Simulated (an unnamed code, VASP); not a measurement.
# FePt (Tetraferroplatinum): VASP beside the unnamed code

One calculation is typed for both programs; each brings its own data sets and cutoff. How far apart do they land? The cell comes out of the VASP series on this material, whose earlier steps may have relaxed, scaled or displaced it; both programs get it as it stands.

Calculated with the unnamed code; plane waves, with VASP 6.6.1 beside it; single point at LDA, band structure at LDA and electric field gradients at LDA.

## (1) The starting structure

The structure is tetragonal, space group P4/mmm (No. 123). The conventional cell has a = 2.724 Å, b = 2.724 Å, c = 3.720 Å, α = 90.00°, β = 90.00°, γ = 90.00°. Nearest to Fe lie 8 Pt at 2.68 Å and 4 Fe at 2.72 Å. Nearest to Pt lie 8 Fe at 2.68 Å and 4 Pt at 2.72 Å. Farther neighbours are not listed.

## (2) the unnamed code: single point, LDA

The unnamed code runs on its default PAW (the set named soft_2) files.

With cell and atoms fixed, the geometry can't cause a difference; cores, projectors, grids and the points listed under the comparison can.

Input file input.yaml:

```yaml
crystal:
  lattice:
    - [2.7235, 0.0, 0.0]
    - [0.0, 2.7235, 0.0]
    - [0.0, 0.0, 7.44]
  atoms:
    - { symbol: Fe, position: [0.0, 0.0, 0.0], spin: 3.0 }
    - { symbol: Fe, position: [0.0, 0.0, 0.5], spin: -3.0 }
    - { symbol: Pt, position: [0.5, 0.5, 0.25] }
    - { symbol: Pt, position: [0.5, 0.5, 0.75] }
hamiltonian:
  xc: lda
  pseudopotentials: { kind: paw }
magnetization:
  spin_polarized: true
kpoints:
  mp_grid: { grid: [8, 8, 3] }
scf:
  occupations: { method: methfessel_paxton, width: 0.2 }
  n_extra_bands: 10
output:
  forces: true
  stress: true
  eigenvalues: true
```

Started as:

```
$ dft run input.yaml --threads 2 --pin off --max-ram 4608MiB --backend cpu --events-out ev --progress --plain --runs-dir out
```

Numbers of over 12 decimals in the logs are rounded to 6 here.

The program printed:

```text
scf.n_extra_bands = 10 over 34 filled bands (N_el = 68.0): the run solves 44 bands
Engine: dft, aarch64-unknown-linux-gnu
Pseudopotentials: kind: paw
Pseudopotential: Fe, paw, valence charge 16, recommended cutoff 420 eV (normal), Fe.paw
Pseudopotential: Pt, paw, valence charge 18, recommended cutoff 420 eV (normal), Pt.paw
Functional definition: SPW92
  exchange = slater_x
  correlation = pw_c
Crystal: 4 atoms, lattice volume = 55.186 Å³
Basis set: ecut = 420 eV, 1093 PW (Γ)
Bands: 44, of which v1, the nominal top of the filled ones, is band 34 counted from 1 (33 counted from 0)
Symmetry: 16 space group operations
Space group: P4/mmm (ITA 123), of the structure as read, at distance tolerance 3.8e-5 Å
Magnetic group: BNS 123.348 (UNI 1008), of the structure as read, at distance tolerance 3.8e-5 Å
k-points: 30 of 192
Non-local potential: Fe, projectors of the file, l = 0: 3, l = 1: 2, l = 2: 3, l = 3: 1
Non-local potential: Pt, projectors of the file, l = 0: 3, l = 1: 2, l = 2: 2, l = 3: 1
PAW form: soft (Blöchl's): semilocal exchange-correlation on the pseudo side does not see the compensation charge
PAW frozen core: Fe, regenerated for the run's functional, and the local potential with it (the file was generated under x = pbe(κ = 0.804, μ = 0.219515), c = pbe(β = 0.066725))
PAW frozen core: Pt, regenerated for the run's functional, and the local potential with it (the file was generated under x = pbe(κ = 0.804, μ = 0.219515), c = pbe(β = 0.066725))
PAW one-centre angular grid: Fe, 590 points (default); XC on 64 Gauss nodes
PAW one-centre angular grid: Pt, 590 points (default); XC on 64 Gauss nodes
Initial density: superposition of atomic densities (chi_scale 0.1, normalization cell)
Starting moments: Σ|m| = 6 μB on 2 of 4 sites
Starting magnetic order: antiferromagnet; a translation exchanges its spin sublattices: spin-degenerate at every k-point
Initial wavefunctions: pseudopotential atomic-orbital guess
Functional: x = slater, c = lda
SCF iter   1: F=—  HF=-33331.112011 eV  |F-HF|=—  |Δ(HF+E_count)|=         —  Δρ=6.01e-2 (↑6.01e-2 ↓6.01e-2)  dr2=1.05e1  dr2_m=5.98e-2  M=0.000 μB ∫|m|=5.457 μB  β_m=0.30  ethr=3.10e-3  ⟨swp⟩=5.3  Hψ=4142  notcnv=0  defer=2
Mixer restart at iter 1: flushing history
preconditioner: auto → Kerker (q_TF=auto, 2.825 Å⁻¹)  [metal: Δε(μ)=0.008 eV  Ē_g=7.872 eV  σ=0.200 eV  W_gap=0.02  n_scr=18 (ndim 8)  ℏωp=30.0 eV  f_vac=0.000  D(μ)=4.05/eV (n_scr^D=48)]
spin=Collinear: Kerker preconditioning applied to the charge; magnetization (m = ρ↑ − ρ↓) channel mixes plain (no charge-response kernel on spin).
SCF iter   2: F=—  HF=-33330.447643 eV  |F-HF|=—  |Δ(HF+E_count)|=   6.64e-1  Δρ=3.57e-2 (↑3.57e-2 ↓3.57e-2)  dr2=3.49e0  dr2_m=4.97e-2  M=0.000 μB ∫|m|=5.729 μB  β_m=0.49  ethr=3.10e-3  ⟨swp⟩=2.2  Hψ=2060  notcnv=0  defer=86
SCF iter   3: F=—  HF=-33330.390461 eV  |F-HF|=—  |Δ(HF+E_count)|=   5.72e-2  Δρ=9.87e-3 (↑9.87e-3 ↓9.87e-3)  dr2=1.14e-1  dr2_m=2.47e-2  M=0.000 μB ∫|m|=5.937 μB  β_m=0.65  ethr=3.10e-3  ⟨swp⟩=2.0  Hψ=2069  notcnv=0  defer=86
SCF iter   4: F=—  HF=-33330.441865 eV  |F-HF|=—  |Δ(HF+E_count)|=   5.14e-2  Δρ=3.91e-3 (↑3.91e-3 ↓3.91e-3)  dr2=1.64e-2  dr2_m=8.27e-4  M=0.000 μB ∫|m|=5.956 μB  β_m=0.64  ethr=1.67e-4  ⟨swp⟩=2.3  Hψ=2127  notcnv=0  defer=85
SCF iter   5: F=—  HF=-33330.436527 eV  |F-HF|=—  |Δ(HF+E_count)|=   5.34e-3  Δρ=2.00e-3 (↑2.00e-3 ↓2.00e-3)  dr2=8.93e-3  dr2_m=7.54e-4  M=0.000 μB ∫|m|=5.963 μB  β_m=0.59  ethr=2.41e-5  ⟨swp⟩=2.0  Hψ=2396  notcnv=0  defer=82
SCF iter   6: F=—  HF=-33330.433510 eV  |F-HF|=—  |Δ(HF+E_count)|=   3.02e-3  Δρ=8.25e-4 (↑8.25e-4 ↓8.25e-4)  dr2=6.36e-4  dr2_m=1.32e-4  M=0.000 μB ∫|m|=5.976 μB  β_m=0.79  ethr=1.31e-5  ⟨swp⟩=2.0  Hψ=1606  notcnv=0  defer=87
SCF iter   7: F=—  HF=-33330.434480 eV  |F-HF|=—  |Δ(HF+E_count)|=   9.70e-4  Δρ=8.12e-4 (↑8.12e-4 ↓8.12e-4)  dr2=5.29e-4  dr2_m=2.09e-4  M=0.000 μB ∫|m|=5.993 μB  β_m=0.90  ethr=9.35e-7  ⟨swp⟩=2.0  Hψ=1850  notcnv=0  defer=87
SCF iter   8: F=—  HF=-33330.400633 eV  |F-HF|=—  |Δ(HF+E_count)|=         —  Δρ=1.68e-3 (↑1.68e-3 ↓1.68e-3)  dr2=2.03e-4  dr2_m=1.36e-3  M=0.000 μB ∫|m|=6.028 μB  β_m=0.90  ethr=7.78e-7  ⟨swp⟩=2.0  Hψ=1726  notcnv=0  defer=87
Mixer restart at iter 8: flushing history
iteration 8: the input's own smearing fills from here on; a Gaussian of 0.2 eV has filled iterations ahead of it
SCF iter   9: F=—  HF=-33330.400958 eV  |F-HF|=—  |Δ(HF+E_count)|=   3.25e-4  S|Δr|=    0.00e0  Δρ=7.28e-4 (↑7.28e-4 ↓7.28e-4)  dr2=2.75e-4  dr2_m=1.71e-4  M=0.000 μB ∫|m|=6.036 μB  β_m=0.95  ethr=2.99e-7  ⟨swp⟩=2.0  Hψ=2136  notcnv=0  defer=87
SCF iter  10: F=—  HF=-33330.401286 eV  |F-HF|=—  |Δ(HF+E_count)|=   3.29e-4  S|Δr|=    0.00e0  Δρ=1.22e-3 (↑1.22e-3 ↓1.22e-3)  dr2=2.77e-3  dr2_m=1.35e-4  M=0.000 μB ∫|m|=6.052 μB  β_m=0.75  ethr=2.99e-7  ⟨swp⟩=2.1  Hψ=2271  notcnv=0  defer=83  recentre
SCF iter  11: F=—  HF=-33330.400958 eV  |F-HF|=—  |Δ(HF+E_count)|=   3.29e-4  S|Δr|=    0.00e0  Δρ=5.25e-5 (↑5.25e-5 ↓5.25e-5)  dr2=2.27e-6  dr2_m=7.40e-7  M=0.000 μB ∫|m|=6.046 μB  β_m=0.84  ethr=2.99e-7  ⟨swp⟩=2.0  Hψ=2234  notcnv=0  defer=83
SCF iter  12: F=—  HF=-33330.400958 eV  |F-HF|=—  |Δ(HF+E_count)|=   9.84e-8  S|Δr|=    0.00e0  Δρ=1.80e-5 (↑1.80e-5 ↓1.80e-5)  dr2=5.17e-7  dr2_m=2.10e-8  M=0.000 μB ∫|m|=6.046 μB  β_m=0.89  ethr=3.33e-9  ⟨swp⟩=2.2  Hψ=1821  notcnv=0  defer=80
iter 13 met the thresholds in force, and the SCF goes on: an eigenvalue changes by 0.88 meV, over its tolerance of 0.50 meV (output.eigenvalues, Limitations)
SCF iter  13: F=-33330.400958 eV  HF=-33330.400958 eV  |F-HF|=7.14e-8  |Δ(HF+E_count)|=   1.34e-7  S|Δr|=    0.00e0  Δρ=5.22e-6 (↑5.22e-6 ↓5.22e-6)  dr2=8.16e-8  dr2_m=1.88e-9  M=0.000 μB ∫|m|=6.046 μB  β_m=0.95  ethr=1.47e-10  ⟨swp⟩=8.5  Hψ=5489  notcnv=0
SCF iter  14: F=-33330.400958 eV  HF=-33330.400958 eV  |F-HF|=6.60e-9  |Δ(HF+E_count)|=   1.62e-8  S|Δr|=    0.00e0  Δρ=1.68e-6 (↑1.68e-6 ↓1.68e-6)  dr2=7.47e-9  dr2_m=1.90e-10  M=0.000 μB ∫|m|=6.046 μB  ethr=1.20e-10  ⟨swp⟩=2.1  Hψ=3660  notcnv=0
SCF 1 converged in 14 iterations: F = -33330.400958 eV  dr2 = 7.47e-9
  greatest PAW one-centre occupation: 1.004 electrons in one spin orbital (limit 2), on the Fe atom at site 1 (counted from 0), in its partial waves of l = 1
this state was not tested for a lower state beside it, because cold or Methfessel-Paxton smearing, or corrected tetrahedra, fill the levels in a way that the test cannot read (fill_not_monotonic; see scf.lower_state_search)
SCF converged after 14 iterations
an eigenvalue changed by more than its tolerance at an iteration that met the thresholds in force, so the SCF went on 1 time: the last check found none over its tolerance
Magnetization: 0.0000 μB (34.0000 up, 34.0000 down)
Absolute magnetization: 6.0548 μB (∫|ρ↑−ρ↓|, with the PAW one-centre terms)
Spin contamination: 3.0630 ħ² per cell (⟨S²⟩ above its minimum at these occupations)
Per-site moments (μB) at R_I (Å): [(2.862313, 1.104416), (-2.862313, 1.104416), (5.719364828260065e-16, 1.104416), (-5.587540200212943e-16, 1.104416)]
Free energy (F): -33330.400958 eV
Harris-Foulkes:  -33330.400958 eV  (|F-HF|=6.60e-9)
Internal energy: -33330.407915 eV  (E = F + TS)
E sigma→0 (E₀):  -33330.402697 eV
Entropy (-TS):   0.006958 eV (1.739 meV/atom)
Fermi energy:    20.210228 eV
--- Per-component energies (eV) ---
  E_band       = -755.922312
  E_kinetic    = 1969.518790
  E_local      = -7314.059531  (includes V_loc(G=0)·N_el)
  E_nonlocal   = 864.061077
  E_hartree    = 2910.751670
  E_xc         = -753.283546
  E_vxc        = -906.342356  (∫ρ·V_xc dr)
  E_paw        = -20968.780304  (= ΣΔE_a)
  E_vpaw       = -1190.606781  (= ΣTr[D̂ρ^β])
  E_aug_tail   = 0.001997  (compensation charges beyond the density's cutoff)
  E_ewald      = -10040.348879
  E_core_change = 1.730810  (= ΣΔE_core)
  E_smearing   = 0.006958  (= −TS)
  E_closure    = -0.000000  (closes the sum)
  Σ components = -33330.400958   (vs F -33330.400958, Δ=0.00e0)
--- Forces (eV/Å), atoms counted from 1 ---
  atom   1  Fe     0.00000000     0.00000000     0.00000000
  atom   2  Fe     0.00000000     0.00000000     0.00000000
  atom   3  Pt     0.00000000     0.00000000    -0.00000000
  atom   4  Pt     0.00000000     0.00000000     0.00000000
  max |Σ_I F_I| component: 1.30e-28 eV/Å
--- Stress (GPa, compression-positive) ---
      -12.755145       0.000000       0.000000
        0.000000     -12.755145       0.000000
        0.000000       0.000000     -16.371678
  P = ⅓ Tr σ = -13.9607 GPa (-139.607 kbar)
--- Band table (eV; the first three rows and the last of 60) ---
  k-point 0 ↑: bands = [... 30 lower, 18.8959, 18.8959, 19.1240, 19.4333, 19.5299, 20.3743, 21.3310, 21.3310, ... 6 higher]
  k-point 1 ↑: bands = [... 30 lower, 19.0972, 19.1456, 19.1456, 19.3474, 19.6134, 20.2875, 21.1450, 21.1937, ... 6 higher]
  k-point 2 ↑: bands = [... 30 lower, 18.6355, 18.7035, 19.2945, 19.3485, 19.5106, 20.5191, 20.5889, 21.3319, ... 6 higher]
  k-point 29 ↓: bands = [... 30 lower, 19.8745, 20.4760, 20.8608, 20.8634, 21.2296, 21.9546, 23.4576, 23.4576, ... 6 higher]
```

Elapsed: 9.5 s, on 2 threads of Arm Neoverse N1, shared host; peak memory 0.43 GiB; 17 s of CPU time.

The column dr2 measures how far the density is from self-consistency, as an energy; F and HF (Harris–Foulkes) agree once it is small.

The run ends at a pressure of -13.96 GPa.

## (3) VASP: single point, LDA

The same cell, functional (in two slightly different forms), mesh and smearing now go to VASP, with its own data sets and cutoff.

Lines of VASP's logs that name or quote its potential files are left out.

Input file INCAR:

```
SYSTEM = FePt
PREC = Accurate
ENCUT = 400
EDIFF = 1E-06
NELM = 100
ISMEAR = 1
SIGMA = 0.2
LREAL = .FALSE.
ALGO = Normal
GGA = CA
NBANDS = 26
ISPIN = 2
MAGMOM = 3 -3 0 0
LASPH = .TRUE.
LMAXMIX = 4
LORBIT = 11
LWAVE = .FALSE.
LCHARG = .FALSE.
KPAR = 4
ISIF = 2
```

Input file POSCAR:

```
FePt
1.0
    2.7235000000      0.0000000000      0.0000000000
    0.0000000000      2.7235000000      0.0000000000
    0.0000000000      0.0000000000      7.4400000000
Fe Pt
2 2
Direct
    0.0000000000      0.0000000000      0.0000000000
    0.0000000000      0.0000000000      0.5000000000
    0.5000000000      0.5000000000      0.2500000000
    0.5000000000      0.5000000000      0.7500000000
```

Input file KPOINTS:

```
Automatic mesh
0
Gamma
8 8 3
0 0 0
```

PAW data sets: Fe and Pt (LDA family, release 64).

Started as:

```
$ mpirun -np 4 vasp_std
```

The program printed:

```text
[banner, memory and clock lines left out]
running    4 mpi-ranks, on    1 nodes
 distrk:  each k-point on    1 cores,    4 groups
 distr:  one band on    1 cores,    1 groups

 POSCAR found type information on POSCAR FePt
 POSCAR found :  2 types and       4 ions
 LDA part: xc-table for (Slater(with rela. corr.)+CA(PZ))
 , standard interpolation
 POSCAR, INCAR and KPOINTS ok, starting setup
 FFT: planning ... GRIDC
 FFT: planning ... GRID_SOFT
 FFT: planning ... GRID
 WAVECAR not read
 entering main loop
       N       E                     dE             d eps       ncg     rms          rms(c)
DAV:   1     0.247883277827E+03    0.24788E+03   -0.14088E+04  3192   0.132E+03
DAV:   2    -0.160474737867E+02   -0.26393E+03   -0.24631E+03  3192   0.318E+02
DAV:   3    -0.367545556178E+02   -0.20707E+02   -0.18780E+02  3804   0.103E+02
DAV:   4    -0.373463232733E+02   -0.59177E+00   -0.58641E+00  3618   0.178E+01
DAV:   5    -0.373592888994E+02   -0.12966E-01   -0.12957E-01  3824   0.248E+00    0.228E+01
DAV:   6    -0.394885231152E+02   -0.21292E+01   -0.31847E+01  4012   0.104E+02    0.338E+01
DAV:   7    -0.345642471387E+02    0.49243E+01   -0.45256E+01  4372   0.113E+02    0.133E+01
DAV:   8    -0.341725655508E+02    0.39168E+00   -0.14102E+00  4148   0.143E+01    0.626E+00
DAV:   9    -0.339392780027E+02    0.23329E+00   -0.49430E-01  4698   0.141E+01    0.250E+00
DAV:  10    -0.339327117116E+02    0.65663E-02   -0.54649E-02  4742   0.264E+00    0.122E+00
DAV:  11    -0.339327684012E+02   -0.56690E-04   -0.11697E-02  4566   0.291E+00    0.414E-01
DAV:  12    -0.339334994704E+02   -0.73107E-03   -0.49104E-03  4756   0.911E-01    0.381E-01
DAV:  13    -0.339330850201E+02    0.41445E-03   -0.88270E-04  4396   0.783E-01    0.964E-02
DAV:  14    -0.339330583277E+02    0.26692E-04   -0.19683E-04  4768   0.202E-01    0.351E-02
DAV:  15    -0.339330606412E+02   -0.23135E-05   -0.17207E-05  4712   0.753E-02    0.100E-02
DAV:  16    -0.339330614315E+02   -0.79036E-06   -0.20127E-06  1958   0.202E-02
   1 F= -.33933061E+02 E0= -.33934360E+02  d E =0.389711E-02  mag=    -0.0000
```

Parts of OUTCAR (step 3):

```text
ion  position               nearest neighbor table
   1  0.000  0.000  0.000-   3 2.68   4 2.68   3 2.68   4 2.68   3 2.68   4 2.68   3 2.68   4 2.68

  LATTYP: Found a simple tetragonal cell.
 ALAT       =     2.7235000000
 C/A-ratio  =     2.7317789609

 Subroutine GETGRP returns: Found 16 space group operations
 (whereof 16 operations were pure point group operations)

The static configuration has the point symmetry D_4h.

 Found     30 irreducible k-points:

   k-points           NKPTS =     30   k-points in BZ     NKDIM =     30   number of bands    NBANDS=     26

   dimension x,y,z NGX =    18 NGY =   18 NGZ =   50
   dimension x,y,z NGXF=    36 NGYF=   36 NGZF=  100

   ENCUT  =  400.0 eV  29.40 Ry    5.42 a.u.   4.44  4.44 12.13*2*pi/ulx,y,z

   NELECT =      36.0000    total number of electrons

 k-points in reciprocal lattice and weights: Automatic mesh
   0.00000000  0.00000000  0.00000000       0.005
   0.12500000  0.00000000  0.00000000       0.021
   0.25000000  0.00000000  0.00000000       0.021
   0.37500000  0.00000000  0.00000000       0.021
   0.50000000  0.00000000  0.00000000       0.010
   0.12500000  0.12500000  0.00000000       0.021
   0.25000000  0.12500000  0.00000000       0.042
   0.37500000  0.12500000  0.00000000       0.042
   0.50000000  0.12500000  0.00000000       0.021
[...]
0.50000000  0.37500000  0.33333333       0.042
   0.50000000  0.50000000  0.33333333       0.010

 average (electrostatic) potential at core
       1 -41.4664       2 -41.4664       3 -65.7810       4 -65.7810

 E-fermi :   8.5485

 spin component 1
 k-point     1 :       0.0000    0.0000    0.0000
  band No.  band energies     occupation
    ...
     15       7.2785      1.00000
     16       7.2785      1.00000
     17       7.4375      1.00000
     18       7.7792      1.00000
     19       7.8880      1.00002
     20       8.6641      0.09004
     21       9.6137     -0.00000
     22       9.6137     -0.00000
     23       9.7753     -0.00000
     24      10.9133     -0.00000
    ...

 k-point     2 :       0.1250    0.0000    0.0000
  band No.  band energies     occupation
    ...
     15       7.0321      1.00000
     16       7.1093      1.00000
     17       7.6623      1.00000
     18       7.6650      1.00000
     19       7.8795      1.00001
     20       8.8104     -0.03448
     21       8.8902     -0.01818
     22       9.6109     -0.00000
     23       9.6650     -0.00000
     24      12.4939     -0.00000
    ...

 k-point     3 :       0.2500    0.0000    0.0000
  band No.  band energies     occupation
    ...
     15       6.7114      1.00000
     16       7.3679      1.00000
     17       7.5798      1.00000
     18       7.8207      1.00000
     19       7.8253      1.00000
     20       8.8356     -0.03040
     21       9.2785     -0.00000
     22       9.5178     -0.00000
     23       9.5866     -0.00000
     24      14.9427      0.00000
    ...

 k-point     4 :       0.3750    0.0000    0.0000
  band No.  band energies     occupation
    ...
     15       6.8891      1.00000
     16       7.2692      1.00000
     17       7.5403      1.00000
     18       7.7658      1.00000
     19       8.2222      1.02161
     20       9.0953     -0.00038
     21       9.4787     -0.00000
     22       9.5549     -0.00000
     23       9.7620     -0.00000
     24      12.3529     -0.00000
    ...

 k-point     5 :       0.5000    0.0000    0.0000
  band No.  band energies     occupation
    ...
     15       7.2320      1.00000
     16       7.7180      1.00000
     17       8.0516      1.00124
     18       8.1222      1.00511
     19       8.1240      1.00528
     20       8.8861     -0.01908
     21       9.4841     -0.00000
     22       9.5424     -0.00000
     23      10.5506     -0.00000
     24      10.6692     -0.00000
    ...

 k-point     6 :       0.1250    0.1250    0.0000
  band No.  band energies     occupation
    ...
     15       7.2021      1.00000
     16       7.2181      1.00000
     17       7.2924      1.00000
     18       7.6480      1.00000
     19       7.8893      1.00002
     20       8.8922     -0.01775
     21       9.2139     -0.00001
     22       9.6070     -0.00000
     23       9.6893     -0.00000
     24      13.4050      0.00000
    ...

  Total       -4.6461107     -4.6461107     -5.7260402      0.0000000     -0.0000000      0.0000000
  in kB     -134.8877284   -134.8877284   -166.2406713      0.0000000     -0.0000000      0.0000000
  external PRESSURE =    -145.3387094 kB  Pullay stress =       0.0000000 kB

  energy-cutoff  :      400.00
  volume of cell :       55.19
      direct lattice vectors                 reciprocal lattice vectors
     2.723500000  0.000000000  0.000000000     0.367174592  0.000000000  0.000000000
     0.000000000  2.723500000  0.000000000     0.000000000  0.367174592  0.000000000
     0.000000000  0.000000000  7.440000000     0.000000000  0.000000000  0.134408602

 POSITION                                       TOTAL-FORCE (eV/Angst)
 -----------------------------------------------------------------------------------
      0.00000      0.00000      0.00000        -0.000000     -0.000000     -0.000000
      0.00000      0.00000      3.72000        -0.000000     -0.000000     -0.000000
      1.36175      1.36175      1.86000         0.000000      0.000000      0.000000
      1.36175      1.36175      5.58000         0.000000      0.000000     -0.000000
 -----------------------------------------------------------------------------------
    total drift:                                0.000000      0.000000     -0.000000

  FREE ENERGIE OF THE ION-ELECTRON SYSTEM (eV)
  ---------------------------------------------------
  free  energy   TOTEN  =       -33.9330614315 eV

  energy  without entropy=      -33.9369585456  energy(sigma->0) =      -33.93436047

 total charge
# of ion       s       p       d       tot
------------------------------------------
    1        0.416   0.451   6.152   7.019
    2        0.416   0.451   6.152   7.019
    3        0.719   0.661   8.026   9.406
    4        0.719   0.661   8.026   9.406
--------------------------------------------------
tot          2.271   2.225  28.355  32.850

 magnetization (x)
# of ion       s       p       d       tot
------------------------------------------
    1        0.013   0.006   2.749   2.768
    2       -0.013  -0.006  -2.749  -2.768
    3        0.000   0.000   0.000   0.000
    4        0.000   0.000   0.000   0.000
--------------------------------------------------
tot          0.000   0.000   0.000   0.000

[... 1 further part left out ...]
```

The magnetic state follows from one typed start and may not be the lowest. The k-mesh is coarse for a metal. At this level the cell is under a tension of 14.5 GPa, so at these settings it is away from equilibrium.

## (4) Side by side

Known differences besides the PAW data sets themselves: the two LDA forms differ slightly; the data sets hold 68 valence electrons in the unnamed code (default PAW (the set named soft_2) files) and 36 in VASP; the cutoff is 420 eV in the unnamed code and 400 eV in VASP; the unnamed code makes its cores anew for this functional, VASP keeps those of its LDA data sets; site moments are counted in spheres of each program's own size. Total energies have different zeros and are not compared.

The two programs side by side:

| quantity | unnamed code | VASP | difference |
| --- | --- | --- | --- |
| pressure (GPa) | -13.96 | -14.53 | +0.57 |
| moment on Fe1 (μB) | 2.86 | 2.77 | +0.09 |
| moment on Fe2 (μB) | -2.86 | -2.77 | -0.09 |

The unnamed code's pressure holds a Pulay correction of 0.08 GPa; VASP's holds none.

(Part 1 of 2 ends here.)

[Lines on the potential files, build, host, timing and source positions are cut from VASP's logs without a mark.]

[Logs are printed without paths, hosts, clocks, repeated set-up lines and the standing remarks that a program may print on its own settings, such as how far it seeks lower states.]

[Hosts, paths, dates, database ids (printed as entryN), source tags and the programs' standing remarks are cut or masked in the printed files.]
